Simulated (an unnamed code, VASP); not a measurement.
# TiGa3 in two plane-wave programs, part 2 of 2

One calculation is typed for both programs; each brings its own data sets and cutoff. How far apart do they land?

VASP 6.6.1 and the unnamed code.

So far: The starting structure; the unnamed code: relaxation of cell and atoms, r2SCAN; VASP: relaxation of cell and atoms, r2SCAN.

### Step 3. VASP: relaxation of cell and atoms, r2SCAN (continued)

Level of this step: r2SCAN; plane waves and PAW (Ti_sv, Ga_d) (VASP).

Numbers of over 12 decimals in the logs are rounded to 6 here.

Parts of OUTCAR (step 3):

```text
ion  position               nearest neighbor table
   1  0.000  0.000  0.000-   2 2.68   2 2.68   2 2.68   2 2.68   4 2.90   3 2.90   4 2.90   4 2.90
                             3 2.90   3 2.90   4 2.90   3 2.90
   2  0.500  0.500  0.000-   1 2.68   1 2.68   1 2.68   1 2.68   4 2.90   3 2.90   4 2.90   3 2.90
                             4 2.90   4 2.90   3 2.90   3 2.90
   3  0.750  0.250  0.500-   4 2.68   4 2.68   4 2.68   4 2.68   2 2.90   1 2.90   2 2.90   1 2.90
                             2 2.90   2 2.90   1 2.90   1 2.90
   4  0.250  0.750  0.500-   3 2.68   3 2.68   3 2.68   3 2.68   2 2.90   1 2.90   2 2.90   2 2.90
                             1 2.90   1 2.90   2 2.90   1 2.90

  LATTYP: Found a body centered tetragonal cell.
 ALAT       =     3.7950000000
 C/A-ratio  =     2.3051383399

 Subroutine GETGRP returns: Found 16 space group operations
 (whereof 16 operations were pure point group operations)

The static configuration has the point symmetry D_4h.

 Found    102 irreducible k-points:

   k-points           NKPTS =    102   k-points in BZ     NKDIM =    102   number of bands    NBANDS=     31

   dimension x,y,z NGX =    40 NGY =   40 NGZ =   40
   dimension x,y,z NGXF=    80 NGYF=   80 NGZF=   80

   ENCUT  =  520.0 eV  38.22 Ry    6.18 a.u.   9.54  9.54  9.54*2*pi/ulx,y,z

   NELECT =      51.0000    total number of electrons

 k-points in reciprocal lattice and weights: Automatic mesh
   0.00000000  0.00000000  0.00000000       0.001
   0.10000000 -0.00000000  0.00000000       0.008
   0.20000000 -0.00000000  0.00000000       0.008
   0.30000000 -0.00000000  0.00000000       0.008
   0.40000000 -0.00000000  0.00000000       0.008
   0.50000000 -0.00000000  0.00000000       0.004
   0.10000000  0.10000000  0.00000000       0.008
   0.20000000  0.10000000  0.00000000       0.016
   0.30000000  0.10000000  0.00000000       0.016
[...]
-0.40000000 -0.40000000  0.40000000       0.002
   0.50000000  0.50000000  0.50000000       0.001

 average (electrostatic) potential at core
       1 -77.6285       2 -67.1602       3 -67.1752       4 -67.1752

 E-fermi :   7.7639

 k-point     1 :       0.0000    0.0000    0.0000
  band No.  band energies     occupation
    ...
     21       3.6182      2.00000
     22       4.2842      2.00000
     23       6.3993      2.00000
     24       6.3993      2.00000
     25       6.5719      2.00000
     26       8.5515      0.00000
     27       8.9238      0.00000
     28       9.9227      0.00000
     29       9.9227      0.00000
     30      11.1076      0.00000
    ...

 k-point     2 :       0.1000   -0.0000    0.0000
  band No.  band energies     occupation
    ...
     21       3.2518      2.00000
     22       4.7032      2.00000
     23       5.6238      2.00000
     24       6.4154      2.00000
     25       6.4966      2.00000
     26       8.4100      0.00000
     27       9.2247      0.00000
     28       9.5693      0.00000
     29      10.4908      0.00000
     30      10.6957      0.00000
    ...

 k-point     3 :       0.2000   -0.0000    0.0000
  band No.  band energies     occupation
    ...
     22       4.1196      2.00000
     23       5.3640      2.00000
     24       6.1919      2.00000
     25       6.7294      2.00000
     26       7.8138      0.53809
     27       9.1168      0.00000
     28      10.2335      0.00000
     29      10.3029      0.00000
     30      10.9241      0.00000
     31      11.4937      0.00000

  Total       -0.0152493     -0.0152493      0.0317933      0.0000000      0.0000000      0.0000000
  in kB       -0.3948056     -0.3948056      0.8231305      0.0000000      0.0000000      0.0000000
  external PRESSURE =       0.0111731 kB  Pullay stress =       0.0000000 kB

  energy-cutoff  :      520.00
  volume of cell :       61.88
      direct lattice vectors                 reciprocal lattice vectors
    -1.882297187  1.882297187  4.366571667     0.000000000  0.265632868  0.114506308
     1.882297187 -1.882297187  4.366571667     0.265632868  0.000000000  0.114506308
     1.882297187  1.882297187 -4.366571667     0.265632868  0.265632868  0.000000000

 POSITION                                       TOTAL-FORCE (eV/Angst)
 -----------------------------------------------------------------------------------
      1.88230      1.88230      4.36657        -0.000000     -0.000000     -0.000000
      1.88230      1.88230      0.00000        -0.000000     -0.000000     -0.000000
      0.00000      1.88230      2.18329        -0.000000      0.000000      0.000000
      1.88230      0.00000      2.18329         0.000000      0.000000     -0.000000
 -----------------------------------------------------------------------------------
    total drift:                               -0.000000     -0.000000      0.000000

  FREE ENERGIE OF THE ION-ELECTRON SYSTEM (eV)
  ---------------------------------------------------
  free  energy   TOTEN  =       -48.8900361905 eV

  energy  without entropy=      -48.8791822614  energy(sigma->0) =      -48.88460923

 reached required accuracy - stopping structural energy minimisation

 total charge
# of ion       s       p       d       tot
------------------------------------------
    1        2.144   6.110   1.971  10.226
    2        0.956   0.779   9.991  11.725
    3        0.867   0.827   9.984  11.678
    4        0.867   0.827   9.984  11.678
--------------------------------------------------
tot          4.834   8.543  31.930  45.306

[... 3 further parts left out ...]
```

CONTCAR:

```
TiGa3
   1.00000000000000
    -1.8822971866808489    1.8822971866808489    4.3665716673106161
     1.8822971866808489   -1.8822971866808489    4.3665716673106161
     1.8822971866808489    1.8822971866808489   -4.3665716673106161
  Ti              Ga
     1     3
Direct
     1.0000000000000000    1.0000000000000000    1.0000000000000000
     0.5000000000000000    0.5000000000000000    1.0000000000000000
     0.7500000000000000    0.2500000000000000    0.5000000000000000
     0.2500000000000000    0.7500000000000000    0.5000000000000000
```

This run has no spin polarisation. Its electron count is odd, so without a moment it is a metal by construction. The PAW data sets were made with PBE, which is usual practice but a small mismatch for other functionals. The run keeps the 16 symmetry operations of its start, so it cannot find a distortion of lower symmetry.

### Step 4. Differences

Known differences besides the potentials themselves: VASP keeps PBE cores, the unnamed code makes them for the functional; both relaxations stop at a tolerance, which leaves soft axes loose, and VASP keeps its plane-wave basis; the cutoff is 500 eV in the unnamed code and 520 eV in VASP; the unnamed code adds a Pulay correction to the stress that steers its cell, VASP none. Total energies have different zeros and are not compared.

The two programs side by side:

```csv
quantity,unnamed code,VASP,difference
volume (Å³),61.77,61.88,-0.18 %
"edge a after relaxation, in the typed setting (Å)",5.112,5.114,-0.03 %
```

The walks stopped with -0.01 GPa left in the unnamed code and 0.00 GPa in VASP; each walk ends within a tolerance, so the volume difference is uncertain by about these residues over the bulk modulus, most in soft cells.

### Step 5. Outcome

| Property | Result |
| --- | --- |
| difference in volume (relaxation of cell and atoms, r2SCAN) | -0.18 % |

What this shows: The difference in volume is -0.18 % (relaxation of cell and atoms, r2SCAN), within the 1.2 % picked in this series as the mark of a large difference, as far as the stopping tolerances let one tell. Such differences can come from data sets, numerical settings and the points named under the comparisons, not from the functional's error against experiment.

Run times and hardware (cell relaxation, r2SCAN, TiGa3, 4 atoms, k-mesh 10×10×10), on shared hosts:

| program | cutoff | hardware | wall time |
| --- | --- | --- | --- |
| VASP | 520 eV | 2 MPI ranks of AMD EPYC 9R14 (Zen 4) | not given |
| unnamed code | 500 eV | 4 threads of Arm Neoverse N1 | 71 s |

[Lines on the potential files, build, host, timing and source positions are cut from VASP's logs without a mark.]

[Logs are printed without paths, hosts, clocks, repeated set-up lines and the standing remarks that a program may print on its own settings, such as how far it seeks lower states.]

[Hosts, paths, dates, database ids (printed as entryN), source tags and the programs' standing remarks are cut or masked in the printed files.]
